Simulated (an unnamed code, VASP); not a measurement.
# AlP: VASP beside the unnamed code, part 2 of 2

Wanted: the spread between two codes on one cell, functional and k mesh. The cell is taken from a series of runs on this material, whose earlier steps may have relaxed, scaled, displaced or heated it; both programs get it as it stands.

VASP 6.6.1 and the unnamed code.

So far: Starting point; VASP: zone-centre phonons, PBE, pair 1; the unnamed code: zone-centre phonons, PBE, pair 1; Differences.

## (5) VASP: zone-centre phonons, PBE, pair 2

Level of this step: PBE; plane waves and PAW (Al, P) (VASP).

Second derivatives magnify differences that forces hide, and they need a tight electronic threshold. The cell compared in this pair holds 42.54 Å³, against 42.35 Å³ for the pair before.

INCAR

```
SYSTEM = AlP
PREC = Accurate
ENCUT = 500
EDIFF = 1E-08
NELM = 120
ISMEAR = 0
SIGMA = 0.01
LREAL = .FALSE.
ALGO = Normal
GGA = PE
NBANDS = 10
LORBIT = 11
LWAVE = .FALSE.
LCHARG = .FALSE.
ISIF = 2
IBRION = 8
LASPH = .TRUE.
GGA_COMPAT = .FALSE.
EFERMI = MIDGAP
KPAR = 2
```

POSCAR

```
AlP
1.0
    0.0559314865      2.8077901924      2.6988631995
    2.8077901924      0.0559314865      2.6988631995
    2.8637216790      2.8637216790      0.0000000001
Al P
1 1
Direct
    0.9971608577      0.9971608577      0.0028391423
    0.7528391423      0.7528391423      0.7471608577
```

KPOINTS

```
Automatic mesh
0
Gamma
12 12 12
0 0 0
```

PAW data sets: Al and P (PBE family, release 64).

Run with:

```
> mpirun -np 2 vasp_std
```

Numbers of over 12 decimals in the logs are rounded to 6 here.

The log of the run:

```text
[... set-up lines as in an earlier step ...]
 entering main loop
       N       E                     dE             d eps       ncg     rms          rms(c)
DAV:   1     0.113201077570E+02    0.11320E+02   -0.30356E+03  5648   0.587E+02
DAV:   2    -0.983874269232E+01   -0.21159E+02   -0.20291E+02  7256   0.898E+01
DAV:   3    -0.106863046417E+02   -0.84756E+00   -0.84620E+00  7178   0.183E+01
DAV:   4    -0.106929554907E+02   -0.66508E-02   -0.66502E-02  6924   0.190E+00
[...]
DAV:  13    -0.103531656419E+02   -0.29962E-06   -0.36563E-07  6448   0.360E-03    0.129E-03
DAV:  14    -0.103531656702E+02   -0.28318E-07   -0.50139E-08  6346   0.138E-03    0.473E-04
DAV:  15    -0.103531656733E+02   -0.31357E-08   -0.33865E-09  3866   0.367E-04
   1 F= -.10353166E+02 E0= -.10353166E+02  d E =0.000000E+00
 Linear response reoptimize wavefunctions to high precision
DAV:   1    -0.103531656745E+02   -0.11956E-08   -0.42187E-10  5232   0.137E-04
DAV:   2    -0.103531656745E+02    0.36380E-11   -0.32441E-11  3000   0.389E-05
 Linear response DOF=           4
 Linear response progress:
[...]
RMM:  10    -0.495826959265E-01   -0.12571E-06   -0.55690E-09 31415   0.184E-05    0.949E-06
RMM:  11    -0.495827140629E-01   -0.18136E-07    0.43952E-09 29997   0.925E-06    0.205E-06
RMM:  12    -0.495827138420E-01    0.22093E-09    0.57944E-09 30292   0.341E-06    0.176E-06
 first order change of Fermi-energy   0.69939E-04
 force on displaced ion       2 direction 1 :  -9.177   0.377   0.000
 Linear response progress:
  Degree of freedom:   4/  4
       N       E                     dE             d eps       ncg     rms          rms(c)
RMM:   1    -0.493821169528E-01   -0.49382E-01    0.44045E-02 13142   0.146E+00
RMM:   2    -0.484722397660E-01    0.90988E-03   -0.10246E-03  8685   0.212E-01    0.106E-01
RMM:   3    -0.487644595907E-01   -0.29222E-03   -0.11257E-04  9017   0.545E-02    0.578E-02
RMM:   4    -0.492537238303E-01   -0.48926E-03   -0.78562E-05  9003   0.427E-02    0.136E-02
[...]
RMM:  11    -0.492645977452E-01    0.22288E-07    0.72760E-09  9469   0.123E-05    0.263E-06
RMM:  12    -0.492646098445E-01   -0.12099E-07   -0.13007E-08  9816   0.415E-06    0.141E-06
RMM:  13    -0.492646106594E-01   -0.81490E-09    0.46566E-09  6551   0.229E-06    0.213E-07
 first order change of Fermi-energy  -0.59517E+00
 force on displaced ion       2 direction 3 :   0.000   0.000  -9.051
 Linear response finished
```

OUTCAR, selected parts (step 5):

```text
  Total       -0.6269240     -0.6269240     -0.0169562     -0.6105788     -0.0000000     -0.0000000
  in kB      -23.6133519    -23.6133519     -0.6386639    -22.9977055     -0.0000000     -0.0000000
  external PRESSURE =     -15.9551226 kB  Pullay stress =       0.0000000 kB

 POSITION                                       TOTAL-FORCE (eV/Angst)
 -----------------------------------------------------------------------------------
      2.86372      2.86372      5.38240        -0.000000     -0.000000      0.000047
      4.29558      4.29558      4.06362         0.000000      0.000000     -0.000047
 -----------------------------------------------------------------------------------
    total drift:                               -0.000000     -0.000000      0.000118

[... 1 part as in an earlier step ...]

[... 1 further part left out ...]
```

## (6) the unnamed code: zone-centre phonons, PBE, pair 2

The same cell, functional and mesh now go to the unnamed code, which takes its cutoff from its data sets.

The cell is taken from a series of runs on this material, whose earlier steps may have relaxed, scaled, displaced or heated it; both programs get it as it stands.

input.yaml

```yaml
crystal:
  lattice:
    - [0.0559314865, 2.8077901924, 2.6988631995]
    - [2.8077901924, 0.0559314865, 2.6988631995]
    - [2.863721679, 2.863721679, 1.0e-10]
  atoms:
    - { symbol: Al, position: [-0.0028391423, -0.0028391423, 0.0028391423] }
    - { symbol: P, position: [0.7528391423, 0.7528391423, 0.7471608577] }
kpoints:
  mp_grid: { grid: [12, 12, 12] }
hamiltonian:
  xc: pbe
  pseudopotentials: { kind: paw, paw: { folder: soft_1 } }
scf:
  occupations: { method: fixed }
output:
  eigenvalues: true
phonons:
  method: dfpt
```

Run with:

```
> dft run input.yaml --threads 4 --pin off --max-ram 10240MiB --backend cpu --events-out ev --progress --plain --runs-dir out
```

The log of the run:

```text
[...]
Crystal: 2 atoms, lattice volume = 42.537 Å³
Basis set: ecut = 420 eV, 841 PW (Γ), exchange–correlation on 60×60×60 points (8 copies of the dense FFT grid, shifted against one another)
Bands: 8, of which v1, the nominal top of the filled ones, is band 4 counted from 1 (3 counted from 0)
Symmetry: 4 space group operations
k-points: 476 of 1728 (irreducible under 2 space group operations, time reversal used)
[...]
SCF converged after 8 iterations
Free energy (F): -1294.421685 eV
[...]
Internal energy: -1294.421685 eV  (E = F + TS)
E sigma→0 (E₀):  -1294.421685 eV
Fermi energy:    4.724840 eV
[...]
--- Band table (eV; the first three rows and the last of 476) ---
[...]
ASR residual: 1.175e-4 → 0.000e0 eV/Å²; symmetrization residual: 1.004e-6 eV/Å²
  ASR residual per site (eV/Å²): 2.36e-5 1.18e-4
  Γ frequencies (cm⁻¹): 0.00 0.00 0.00 407.88 413.60 424.93
[...]
```

Run time: 14 s. Hardware: 4 threads of Arm Neoverse V2, shared host; peak memory 0.71 GiB.

## (7) Side by side

Both answers:

| quantity | unnamed code | VASP | difference |
| --- | --- | --- | --- |
| optical mode 1 (cm⁻¹) | 407.9 | 407.3 | +0.13 % |
| optical mode 2 (cm⁻¹) | 413.6 | 413.1 | +0.11 % |
| optical mode 3 (cm⁻¹) | 424.9 | 424.4 | +0.11 % |

Modes are paired by rising frequency, not by their patterns, so a pair may set unlike modes beside each other; they are those without the splitting of longitudinal modes.

## (8) Outcome

| Quantity | Value |
| --- | --- |
| r.m.s. difference of the optical zone-centre modes, each program's sorted by frequency (zone-centre phonons, PBE, pair 1) | 0.49 cm⁻¹ |
| r.m.s. difference of the optical zone-centre modes, each program's sorted by frequency (zone-centre phonons, PBE, pair 2) | 0.50 cm⁻¹ |

**Reading.** The r.m.s. difference of the optical zone-centre modes, each program's sorted by frequency is 0.49 cm⁻¹ (zone-centre phonons, PBE, pair 1). How closely two codes agree says nothing of how well the functional describes the real material.

[Lines on the potential files, build, host, timing and source positions are cut from VASP's logs without a mark.]

[Logs are printed without paths, hosts, clocks, repeated set-up lines and the standing remarks that a program may print on its own settings, such as how far it seeks lower states.]

[Hosts, paths, dates, database ids (printed as entryN), source tags and the programs' standing remarks are cut or masked in the printed files.]

[VASP runs that did not converge can be left out without a line of their own.]
